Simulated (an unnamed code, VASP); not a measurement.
# Sr5Al2Sb6 (Pnma) in two plane-wave programs, part 2 of 2

One calculation is typed for both programs; each brings its own data sets. How far apart do they land? The structure shown is the start of the unnamed-code relaxation below; VASP solves that cell, so the two are compared at the walk's first step.

VASP 6.6.1 and the unnamed code.

So far: The structure; the unnamed code: relaxation, PBEsol.

### Step 3. VASP: single point, PBEsol, start cell

Level of this step: PBEsol; plane waves and PAW (Sr_sv, Al, Sb) (VASP).

The same cell, functional, mesh and smearing now go to VASP, with its own data sets.

Lines of VASP's logs that name or quote its potential files are left out.

INCAR reads:

```
SYSTEM = Sr5Al2Sb6
PREC = Accurate
ENCUT = 400
EDIFF = 1E-06
NELM = 120
ISMEAR = -1
SIGMA = 0.01
LREAL = Auto
ALGO = Normal
GGA = PS
NBANDS = 208
LORBIT = 11
LWAVE = .FALSE.
LCHARG = .FALSE.
ISIF = 2
LASPH = .TRUE.
GGA_COMPAT = .FALSE.
EFERMI = MIDGAP
KPAR = 8
```

POSCAR reads:

```
Sr5Al2Sb6
1.0
   12.2168920000      0.0000000000      0.0000000000
    0.0000000000     10.4202740000      0.0000000000
    0.0000000000      0.0000000000     13.5160770000
Sr Al Sb
20 8 24
Direct
    0.8304241373      0.9781088290      0.5345950604
    0.1621379644      0.2500000480      0.1855329768
    0.6695758627      0.4781088290      0.0345950974
    0.3304241373      0.5218911710      0.9654049026
    0.5800200247      0.4744264882      0.7373959915
    0.9199799753      0.5255735118      0.2373959545
    0.3378620356      0.7500000480      0.6855329398
    0.1695758627      0.4781088290      0.4654049396
    0.0800200247      0.0255735118      0.7626040455
    0.5800200247      0.0255735118      0.7373959915
    0.4199799753      0.5255735118      0.2626040085
    0.8378620356      0.7500000480      0.8144670232
    0.3304241373      0.9781088290      0.9654049026
    0.8304241373      0.5218911710      0.5345950604
    0.6695758627      0.0218911710      0.0345950974
    0.0800200247      0.4744264882      0.7626040455
    0.4199799753      0.9744264882      0.2626040085
    0.9199799753      0.9744264882      0.2373959545
    0.6621379644      0.2500000480      0.3144670602
    0.1695758627      0.0218911710      0.4654049396
    0.5787688882      0.7500000480      0.4333090881
    0.4212311118      0.2500000480      0.5666909119
    0.8103110840      0.2500000480      0.7003997536
    0.1896889160      0.7500000480      0.2996002464
    0.9212311118      0.2500000480      0.9333090511
    0.6896889160      0.7500000480      0.2003997906
    0.0787688882      0.7500000480      0.0666909489
    0.3103110840      0.2500000480      0.7996002094
    0.6446041268      0.7500000480      0.6213776379
    0.8266866892      0.0568308473      0.8291654450
    0.6733133108      0.9431691527      0.3291654820
    0.9541987438      0.2500000480      0.3785601399
    0.3266866892      0.0568308473      0.6708345180
    0.6484562522      0.2500000480      0.5644676336
    0.3266866892      0.4431691527      0.6708345180
    0.1733133108      0.5568308473      0.1708345550
    0.4998795929      0.2500000480      0.9102212129
    0.3515437478      0.7500000480      0.4355323664
    0.1484562522      0.2500000480      0.9355324034
    0.4541987438      0.2500000480      0.1214398971
    0.6733133108      0.5568308473      0.3291654820
    0.3553958732      0.2500000480      0.3786223621
    0.1446041268      0.7500000480      0.8786223251
    0.1733133108      0.9431691527      0.1708345550
    0.0001204071      0.7500000480      0.4102212498
    0.0458012562      0.7500000480      0.6214398601
    0.5458012562      0.7500000480      0.8785601029
    0.5001204071      0.7500000480      0.0897787871
    0.9998795929      0.2500000480      0.5897787502
    0.8515437478      0.7500000480      0.0644675966
    0.8266866892      0.4431691527      0.8291654450
    0.8553958732      0.2500000480      0.1213776749
```

KPOINTS reads:

```
Automatic mesh
0
Gamma
3 3 2
0 0 0
```

Potentials, in the order of the species: Sr_sv, Al and Sb (PBE family, release 64).

Run with:

```
$ mpirun -np 8 vasp_std
```

Numbers of over 12 decimals in the logs are rounded to 6 here.

The program printed:

```text
[banner, memory and clock lines left out]
running    8 mpi-ranks, on    1 nodes
[...]
|                                                                             |
|           W    W    AA    RRRRR   N    N  II  N    N   GGGG   !!!           |
|           W    W   A  A   R    R  NN   N  II  NN   N  G    G  !!!           |
|           W    W  A    A  R    R  N N  N  II  N N  N  G       !!!           |
|           W WW W  AAAAAA  RRRRR   N  N N  II  N  N N  G  GGG   !            |
|           WW  WW  A    A  R   R   N   NN  II  N   NN  G    G                |
|           W    W  A    A  R    R  N    N  II  N    N   GGGG   !!!           |
|                                                                             |
|     For optimal performance we recommend to set                             |
|       NCORE = 2 up to number-of-cores-per-socket                            |
|     NCORE specifies how many cores store one orbital (NPAR=cpu/NCORE).      |
|     This setting can greatly improve the performance of VASP for DFT.       |
[...]
|                                                                             |
|     You enforced a specific xc type in the INCAR file but a different       |
|     [... a line on the potential file left out ...]
|     I HOPE YOU KNOW WHAT YOU ARE DOING!                                     |
|                                                                             |

 LDA part: xc-table for (Slater+PW92), standard interpolation
 POSCAR, INCAR and KPOINTS ok, starting setup
[...]
entering main loop
       N       E                     dE             d eps       ncg     rms          rms(c)
DAV:   1     0.215095418684E+04    0.21510E+04   -0.12211E+05  3392   0.114E+03
DAV:   2     0.191456848219E+02   -0.21318E+04   -0.20748E+04  3816   0.292E+02
DAV:   3    -0.210996652050E+03   -0.23014E+03   -0.22843E+03  4288   0.777E+01
DAV:   4    -0.223683130716E+03   -0.12686E+02   -0.12647E+02  5392   0.187E+01
[...]
DAV:  14    -0.220962698955E+03   -0.12034E-04   -0.23715E-05  4016   0.710E-03    0.142E-02
DAV:  15    -0.220962706849E+03   -0.78947E-05   -0.91025E-06  2984   0.453E-03    0.699E-03
DAV:  16    -0.220962707814E+03   -0.96415E-06   -0.24730E-06  2912   0.248E-03
   1 F= -.22096271E+03 E0= -.22096271E+03  d E =-.152871E-17
```

OUTCAR, selected parts (step 3):

```text
  Total      -13.4930708    -12.9914504    -13.1600185      0.0000000      0.0000000      0.0000000
  in kB      -12.5640845    -12.0970003    -12.2539626      0.0000000      0.0000000      0.0000000
  external PRESSURE =     -12.3050158 kB  Pullay stress =       0.0000000 kB

 POSITION                                       TOTAL-FORCE (eV/Angst)
 -----------------------------------------------------------------------------------
     10.14520     10.19216      7.22563         0.010496      0.024453      0.004856
      1.98082      2.60507      2.50768         0.020903     -0.000000      0.009340
      8.18014      4.98202      0.46759        -0.010496      0.024453      0.004856
      4.03676      5.43825     13.04849         0.010496     -0.024453     -0.004856
      7.08604      4.94365      9.96670         0.007603     -0.024917     -0.001530
     11.23930      5.47662      3.20866        -0.007603      0.024917     -0.001530
      4.12762      7.81521      9.26572        -0.020903     -0.000000      0.009340
      2.07169      4.98202      6.29045        -0.010496      0.024453     -0.004856
      0.97760      0.26648     10.30741         0.007603      0.024917      0.001530
      7.08604      0.26648      9.96670         0.007603      0.024917     -0.001530
      5.13085      5.47662      3.54938        -0.007603      0.024917      0.001530
     10.23607      7.81521     11.00840        -0.020903     -0.000000     -0.009340
      4.03676     10.19216     13.04849         0.010496      0.024453     -0.004856
     10.14520      5.43825      7.22563         0.010496     -0.024453      0.004856
[...]
-----------------------------------------------------------------------------------
    total drift:                               -0.005344      0.002069      0.004657

  FREE ENERGIE OF THE ION-ELECTRON SYSTEM (eV)
  ---------------------------------------------------
  free  energy   TOTEN  =      -220.9627078136 eV

  energy  without entropy=     -220.9627078136  energy(sigma->0) =     -220.96270781

[... 2 further parts left out ...]
```

The run ends at a pressure of -1.23 GPa, with forces up to 0.17 eV/Å.

### Step 4. Side by side

Known differences besides the potentials themselves: the data sets hold 584 valence electrons in the unnamed code (on its default PAW (the set named soft_2) files) and 344 in VASP; the cutoff is 420 eV in the unnamed code and 400 eV in VASP (PREC = Accurate, projectors in real space); the unnamed code makes its cores anew for this functional, VASP keeps those of its PBE data sets. Total energies have different zeros and are not compared.

Forces on 8 of the 52 atoms, those with the largest forces and the largest differences (eV/Å; atoms numbered as in POSCAR):

```tsv
atom	unnamed code x, y, z	VASP x, y, z
Sb29	0.013, 0.000, 0.135	0.015, 0.000, 0.166
Sb30	-0.033, -0.111, 0.007	-0.039, -0.146, 0.011
Sb31	0.033, 0.111, 0.007	0.039, 0.146, 0.011
Sb33	-0.033, -0.111, -0.007	-0.039, -0.146, -0.011
Sb42	-0.013, 0.000, -0.135	-0.015, 0.000, -0.166
Sb43	0.013, 0.000, -0.135	0.015, 0.000, -0.166
Sb51	-0.033, 0.111, 0.007	-0.039, 0.146, 0.011
Sb52	-0.013, 0.000, 0.135	-0.015, 0.000, 0.166
```

The forces differ by 13 meV/Å r.m.s., which is 25.2 % of the r.m.s. force of 0.052 eV/Å (both taken over all components).

### Step 5. Summary of results

- r.m.s. force difference (single point, PBEsol, start cell): 13 meV/Å

In words: The r.m.s. force difference is 13 meV/Å (single point, PBEsol, start cell), beyond the 12 meV/Å picked in this series as the mark of a large difference. The data sets hold unlike numbers of valence electrons (584 in the unnamed code and 344 in VASP), so part of the differences may come from the potentials. What causes the difference of the single point, PBEsol, start cell pair stays open here. Such differences can come from data sets, numerical settings and the points named under the comparisons, not from the functional's error against experiment.

[Lines on the potential files, build, host, timing and source positions are cut from VASP's logs without a mark.]

[Logs are printed without paths, hosts, clocks, repeated set-up lines and the standing remarks that a program may print on its own settings, such as how far it seeks lower states.]

[Hosts, paths, dates, database ids (printed as entryN), source tags and the programs' standing remarks are cut or masked in the printed files.]

[VASP runs that did not converge can be left out without a line of their own.]
